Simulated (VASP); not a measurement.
# Lattice of TaFe2 across functionals and dispersion corrections

Aim: relax TaFe2 with several functionals and dispersion schemes, and compare the cells. The levels: LDA, PBEsol, r2SCAN, r2SCAN + rVV10, SCAN and vdW-DF-cx. The start is a computed cell from the Materials Project.

Program: VASP 6.6.1. Level of theory: LDA, spin-polarised from a ferromagnetic start; plane waves and PAW (Ta_pv, Fe), in the first sound run; inputs show where later runs differ. Results are calculated unless marked as measured.

### Step 1. The starting structure

Before any relaxation, the start is as follows. The structure is hexagonal, space group P6_3/mmc (No. 194). Conventional cell: a = 4.865 Å, b = 4.865 Å, c = 7.906 Å, α = 90.00°, β = 90.00°, γ = 120.00°. Nearest to Ta lie 12 Fe at 2.80 to 2.87 Å and 4 Ta at 2.95 to 3.04 Å. Fe has 6 Fe at 2.39 to 2.47 Å and 6 Ta at 2.80 to 2.87 Å nearest. Fe has 6 Fe at 2.44 Å and 6 Ta at 2.85 Å nearest. Farther neighbours are not listed.

### Step 2. Relaxation with LDA

The start need not lie at this functional's minimum. ISIF = 3 frees volume, shape and positions, and EDIFFG sets the threshold on forces and stress at which the search stops. LDA, the lowest rung, knows the local density alone.

File INCAR:

```
SYSTEM = TaFe2
PREC = Accurate
ENCUT = 520
EDIFF = 1E-06
NELM = 100
ISMEAR = -1
SIGMA = 0.05
LREAL = .FALSE.
ALGO = Normal
GGA = CA
NBANDS = 86
ISPIN = 2
MAGMOM = 0 0 0 0 3 3 3 3 3 3 3 3
LASPH = .TRUE.
LMAXMIX = 4
LORBIT = 11
LWAVE = .FALSE.
LCHARG = .FALSE.
KPAR = 8
IBRION = 2
NSW = 60
ISIF = 3
EDIFFG = -0.01
```

File POSCAR:

```
TaFe2
1.0
    4.8647920671      0.0000000000      0.0000000000
   -2.4323960335      4.2130335142      0.0000000000
    0.0000000000      0.0000000000      7.9055319000
Ta Fe
4 8
Direct
    0.6666666700      0.3333333300      0.4423339900
    0.3333333300      0.6666666700      0.9423339900
    0.3333333300      0.6666666700      0.5576660100
    0.6666666700      0.3333333300      0.0576660100
    0.3386430700      0.1693215400      0.7500000000
    0.1693215400      0.8306784600      0.2500000000
    0.1693215400      0.3386430700      0.2500000000
    0.8306784600      0.6613569300      0.7500000000
    0.0000000000      0.0000000000      0.0000000000
    0.6613569300      0.8306784600      0.2500000000
    0.8306784600      0.1693215400      0.7500000000
    0.0000000000      0.0000000000      0.5000000000
```

File KPOINTS:

```
Automatic mesh
0
Gamma
5 5 3
0 0 0
```

PAW data sets: Ta_pv and Fe (PBE family, release 64).

Run with:

```console
$ mpirun -np 8 vasp_std
```

Output:

```text
[banner, memory and clock lines left out]
running    8 mpi-ranks, on    1 nodes
 distrk:  each k-point on    1 cores,    8 groups
 distr:  one band on    1 cores,    1 groups

 POSCAR found type information on POSCAR TaFe
 POSCAR found :  2 types and      12 ions
|                                                                             |
|           W    W    AA    RRRRR   N    N  II  N    N   GGGG   !!!           |
|           W    W   A  A   R    R  NN   N  II  NN   N  G    G  !!!           |
|           W    W  A    A  R    R  N N  N  II  N N  N  G       !!!           |
|           W WW W  AAAAAA  RRRRR   N  N N  II  N  N N  G  GGG   !            |
|           WW  WW  A    A  R   R   N   NN  II  N   NN  G    G                |
|           W    W  A    A  R    R  N    N  II  N    N   GGGG   !!!           |
|                                                                             |
|     For optimal performance we recommend to set                             |
|       NCORE = 2 up to number-of-cores-per-socket                            |
|     NCORE specifies how many cores store one orbital (NPAR=cpu/NCORE).      |
|     This setting can greatly improve the performance of VASP for DFT.       |
|     The default, NCORE=1 might be grossly inefficient on modern             |
|     multi-core architectures or massively parallel machines. Do your        |
|     Unfortunately you need to use the default for GW and RPA                |
|     calculations (for HF NCORE is supported but not extensively tested      |
|     yet).                                                                   |
|                                                                             |

|                                                                             |
|               ----> ADVICE to this user running VASP <----                  |
|                                                                             |
|     You enforced a specific xc type in the INCAR file but a different       |
|     [... a line on the potential file left out ...]
|     I HOPE YOU KNOW WHAT YOU ARE DOING!                                     |
|                                                                             |

 LDA part: xc-table for (Slater(with rela. corr.)+CA(PZ))
 , standard interpolation
 POSCAR, INCAR and KPOINTS ok, starting setup
 FFT: planning ... GRIDC
 FFT: planning ... GRID_SOFT
 FFT: planning ... GRID
 WAVECAR not read
 entering main loop
       N       E                     dE             d eps       ncg     rms          rms(c)
DAV:   1     0.108861305005E+04    0.10886E+04   -0.46481E+04  3480   0.151E+03
DAV:   2    -0.279056140350E+02   -0.11165E+04   -0.10553E+04  3440   0.410E+02
DAV:   3    -0.136427679170E+03   -0.10852E+03   -0.91726E+02  3756   0.147E+02
DAV:   4    -0.143701372544E+03   -0.72737E+01   -0.69005E+01  4496   0.363E+01
DAV:   5    -0.143871161437E+03   -0.16979E+00   -0.16932E+00  4416   0.579E+00    0.513E+01
DAV:   6    -0.168815660003E+03   -0.24944E+02   -0.14322E+02  4088   0.110E+02    0.608E+01
DAV:   7    -0.131203565341E+03    0.37612E+02   -0.85819E+01  4228   0.802E+01    0.232E+01
DAV:   8    -0.131670092772E+03   -0.46653E+00   -0.14247E+01  4744   0.345E+01    0.267E+01
DAV:   9    -0.127864690541E+03    0.38054E+01   -0.47195E+00  4352   0.304E+01    0.727E+00
DAV:  10    -0.127880820917E+03   -0.16130E-01   -0.56887E-01  3938   0.380E+00    0.560E+00
DAV:  11    -0.127844380559E+03    0.36440E-01   -0.38816E-01  4282   0.435E+00    0.251E+00
DAV:  12    -0.127842945397E+03    0.14352E-02   -0.23849E-02  4586   0.999E-01    0.792E-01
DAV:  13    -0.127843439346E+03   -0.49395E-03   -0.24082E-03  4696   0.286E-01    0.378E-01
DAV:  14    -0.127844339658E+03   -0.90031E-03   -0.84581E-04  4944   0.262E-01    0.285E-01
DAV:  15    -0.127845623881E+03   -0.12842E-02   -0.15642E-03  4730   0.286E-01    0.313E-01
DAV:  16    -0.127846460368E+03   -0.83649E-03   -0.65263E-04  5288   0.183E-01    0.314E-01
DAV:  17    -0.127843590589E+03    0.28698E-02   -0.51106E-03  4530   0.616E-01    0.302E-01
DAV:  18    -0.127843177766E+03    0.41282E-03   -0.79365E-04  4752   0.125E-01    0.283E-01
DAV:  19    -0.127837696525E+03    0.54812E-02   -0.16616E-02  4614   0.112E+00    0.317E-01
DAV:  20    -0.127837887262E+03   -0.19074E-03   -0.21474E-03  3670   0.211E-01    0.295E-01
DAV:  21    -0.127836847674E+03    0.10396E-02   -0.52842E-04  4528   0.205E-01    0.329E-01
DAV:  22    -0.127838940299E+03   -0.20926E-02   -0.21417E-03  4280   0.445E-01    0.282E-01
DAV:  23    -0.127837333351E+03    0.16069E-02   -0.92410E-04  4342   0.266E-01    0.390E-01
DAV:  24    -0.127839212033E+03   -0.18787E-02   -0.29232E-03  4218   0.519E-01    0.484E-01
DAV:  25    -0.127839259545E+03   -0.47512E-04   -0.39469E-04  4720   0.854E-02    0.535E-01
DAV:  26    -0.127839249049E+03    0.10495E-04   -0.16508E-05  3692   0.218E-02    0.547E-01
DAV:  27    -0.127839156023E+03    0.93026E-04   -0.79371E-06  3544   0.235E-02    0.543E-01
DAV:  28    -0.127838804521E+03    0.35150E-03   -0.87414E-05  4472   0.806E-02    0.539E-01
DAV:  29    -0.127838353852E+03    0.45067E-03   -0.14926E-04  4806   0.931E-02    0.539E-01
DAV:  30    -0.127838265156E+03    0.88696E-04   -0.24550E-05  4624   0.232E-02    0.538E-01
[...]
DAV:  89    -0.127840937515E+03    0.16093E-04   -0.47137E-07  1774   0.535E-03    0.377E-01
DAV:  90    -0.127840880513E+03    0.57002E-04   -0.17609E-06  1878   0.127E-02    0.376E-01
DAV:  91    -0.127841668483E+03   -0.78797E-03   -0.44357E-04  4234   0.188E-01    0.387E-01
DAV:  92    -0.127841252104E+03    0.41638E-03   -0.13268E-04  4126   0.109E-01    0.384E-01
DAV:  93    -0.127840912441E+03    0.33966E-03   -0.84827E-05  4794   0.720E-02    0.386E-01
DAV:  94    -0.127840922238E+03   -0.97966E-05   -0.76991E-06  3380   0.125E-02    0.384E-01
DAV:  95    -0.127840948168E+03   -0.25931E-04   -0.62916E-07  1774   0.745E-03    0.386E-01
DAV:  96    -0.127842881489E+03   -0.19333E-02   -0.25331E-03  4562   0.433E-01    0.398E-01
DAV:  97    -0.127843786720E+03   -0.90523E-03   -0.97857E-04  4882   0.188E-01    0.422E-01
DAV:  98    -0.127842056748E+03    0.17300E-02   -0.21543E-03  4538   0.404E-01    0.397E-01
DAV:  99    -0.127840037674E+03    0.20191E-02   -0.33753E-03  4958   0.448E-01    0.372E-01
DAV: 100    -0.127839845356E+03    0.19232E-03   -0.44412E-04  4284   0.891E-02
|                                                                             |
|           W    W    AA    RRRRR   N    N  II  N    N   GGGG   !!!           |
|           W    W   A  A   R    R  NN   N  II  NN   N  G    G  !!!           |
|           W    W  A    A  R    R  N N  N  II  N N  N  G       !!!           |
|           W WW W  AAAAAA  RRRRR   N  N N  II  N  N N  G  GGG   !            |
|           WW  WW  A    A  R   R   N   NN  II  N   NN  G    G                |
|           W    W  A    A  R    R  N    N  II  N    N   GGGG   !!!           |
|                                                                             |
|     The electronic self-consistency was not achieved in the given           |
|     number of steps (NELM). The forces and other quantities evaluated       |
|     might not be reliable so examine the results carefully. If you find     |
|     spurious results, we suggest increasing NELM, if you were close to      |
|     convergence or switching to a different ALGO or adjusting the           |
|     density mixing parameters otherwise.                                    |
|                                                                             |

   1 F= -.12783985E+03 E0= -.12775372E+03  d E =-.127840E+03  mag=     6.8645
 curvature:   0.00 expect dE= 0.000E+00 dE for cont linesearch  0.000E+00
 trial: gam= 0.00000 g(F)=  0.533E-01 g(S)=  0.765E+01 ort = 0.000E+00 (trialstep = 0.100E+01)
 search vector abs. value=  0.770E+01
 bond charge predicted
       N       E                     dE             d eps       ncg     rms          rms(c)
DAV:   1    -0.205238573928E+03   -0.77399E+02   -0.16963E+03  3922   0.273E+02    0.114E+02
DAV:   2    -0.196069092413E+03    0.91695E+01   -0.31919E+02  4048   0.189E+02    0.631E+01
DAV:   3    -0.149251587095E+03    0.46818E+02   -0.24898E+02  4160   0.142E+02    0.437E+01
DAV:   4    -0.125031843367E+03    0.24220E+02   -0.30012E+01  4420   0.580E+01    0.211E+01
DAV:   5    -0.124853214742E+03    0.17863E+00   -0.63763E+00  4888   0.235E+01    0.192E+01
DAV:   6    -0.124137273014E+03    0.71594E+00   -0.15731E+00  4170   0.156E+01    0.158E+01
DAV:   7    -0.123062962469E+03    0.10743E+01   -0.37360E+00  4240   0.125E+01    0.488E+00
DAV:   8    -0.123055136425E+03    0.78260E-02   -0.19609E-01  4512   0.263E+00    0.351E+00
DAV:   9    -0.123002204644E+03    0.52932E-01   -0.10407E-01  3882   0.226E+00    0.208E+00
DAV:  10    -0.122990388351E+03    0.11816E-01   -0.32735E-02  3906   0.986E-01    0.888E-01
DAV:  11    -0.122990270571E+03    0.11778E-03   -0.98324E-03  3952   0.733E-01    0.302E-01
DAV:  12    -0.122990624915E+03   -0.35434E-03   -0.11411E-03  4424   0.198E-01    0.269E-01
DAV:  13    -0.122990213164E+03    0.41175E-03   -0.68996E-04  4100   0.205E-01    0.989E-02
DAV:  14    -0.122990199878E+03    0.13286E-04   -0.31755E-04  3928   0.116E-01    0.580E-02
DAV:  15    -0.122990225239E+03   -0.25361E-04   -0.42311E-05  4230   0.499E-02    0.416E-02
DAV:  16    -0.122990246888E+03   -0.21649E-04   -0.22628E-05  4434   0.403E-02    0.354E-02
DAV:  17    -0.122990270879E+03   -0.23991E-04   -0.69171E-05  5088   0.815E-02    0.240E-02
DAV:  18    -0.122990273656E+03   -0.27770E-05   -0.18079E-05  4802   0.294E-02    0.145E-02
DAV:  19    -0.122990274704E+03   -0.10478E-05   -0.73739E-06  3086   0.278E-02    0.594E-03
DAV:  20    -0.122990274831E+03   -0.12745E-06   -0.25514E-06  2832   0.882E-03
   2 F= -.12299027E+03 E0= -.12293832E+03  d E =0.484957E+01  mag=     0.0003
[... from here on, the cycles between the ionic steps are left out ...]
   3 F= -.12954930E+03 E0= -.12948408E+03  d E =-.170945E+01  mag=    -0.0064
   4 F= -.12955584E+03 E0= -.12949106E+03  d E =-.171599E+01  mag=    -0.0169
   5 F= -.12955616E+03 E0= -.12949159E+03  d E =-.171631E+01  mag=    -0.0397
   6 F= -.12963901E+03 E0= -.12957311E+03  d E =-.828518E-01  mag=    -0.0014
   7 F= -.12964184E+03 E0= -.12957563E+03  d E =-.856868E-01  mag=    -0.0028
   8 F= -.12964123E+03 E0= -.12957322E+03  d E =0.618156E-03  mag=    -0.0131
   9 F= -.12964854E+03 E0= -.12958143E+03  d E =-.669157E-02  mag=    -0.0326
  10 F= -.12965014E+03 E0= -.12958267E+03  d E =-.160042E-02  mag=    -0.0005
  11 F= -.12965048E+03 E0= -.12958311E+03  d E =-.193952E-02  mag=    -0.0010
  12 F= -.12965047E+03 E0= -.12958311E+03  d E =-.193668E-02  mag=    -0.0020
 curvature:  -0.36 expect dE=-0.591E-04 dE for cont linesearch -0.277E-05
 ZBRENT: accuracy reached
 trial: gam=-0.03368 g(F)=  0.111E-03 g(S)=  0.539E-04 ort = 0.259E-03 (trialstep = 0.769E+00)
 search vector abs. value=  0.157E-03
 bond charge predicted
       N       E                     dE             d eps       ncg     rms          rms(c)
DAV:   1    -0.129650667938E+03   -0.19468E-03   -0.17215E-02  3620   0.619E-01    0.159E-01
DAV:   2    -0.129651982234E+03   -0.13143E-02   -0.34811E-03  4196   0.574E-01    0.439E-01
DAV:   3    -0.129650939431E+03    0.10428E-02   -0.24890E-03  4288   0.619E-01    0.296E-01
DAV:   4    -0.129650575282E+03    0.36415E-03   -0.81199E-04  4376   0.340E-01    0.816E-02
DAV:   5    -0.129650520931E+03    0.54350E-04   -0.87992E-05  4904   0.839E-02    0.176E-02
DAV:   6    -0.129650518600E+03    0.23316E-05   -0.51283E-06  3662   0.134E-02    0.815E-03
DAV:   7    -0.129650518420E+03    0.17971E-06   -0.11901E-06  1998   0.723E-03
  13 F= -.12965052E+03 E0= -.12958323E+03  d E =-.451838E-04  mag=    -0.0056
 trial-energy change:   -0.000045  1 .order   -0.000051   -0.000120    0.000019
 step:   0.6405(harm=  0.6662)  dis= 0.00051  next Energy=  -129.650520 (dE=-0.468E-04)
 reached required accuracy - stopping structural energy minimisation
```

Run time: 17 min. Hardware: 8 MPI ranks of Intel Xeon Platinum 8259CL at 2.50GHz (Skylake/Cascade Lake), shared host; peak memory 3.6 GiB.

Lines that name or quote the potential files are left out of all logs, and their timing lines are given in words.

(Part 1 of 5 ends here.)

[Lines on the potential files, build, host, timing and source positions are cut from VASP's logs without a mark.]

[Logs are printed without paths, hosts, clocks, repeated set-up lines and the standing remarks that a program may print on its own settings, such as how far it seeks lower states.]

[Hosts, paths, dates, database ids (printed as entryN), source tags and the programs' standing remarks are cut or masked in the printed files.]

[A measured line is paired with the nearest computed mode of its activity, which favours agreement.]

[In band tables of VASP the shares of atoms and orbitals are scaled to a sum of 1 inside the atoms' spheres.]
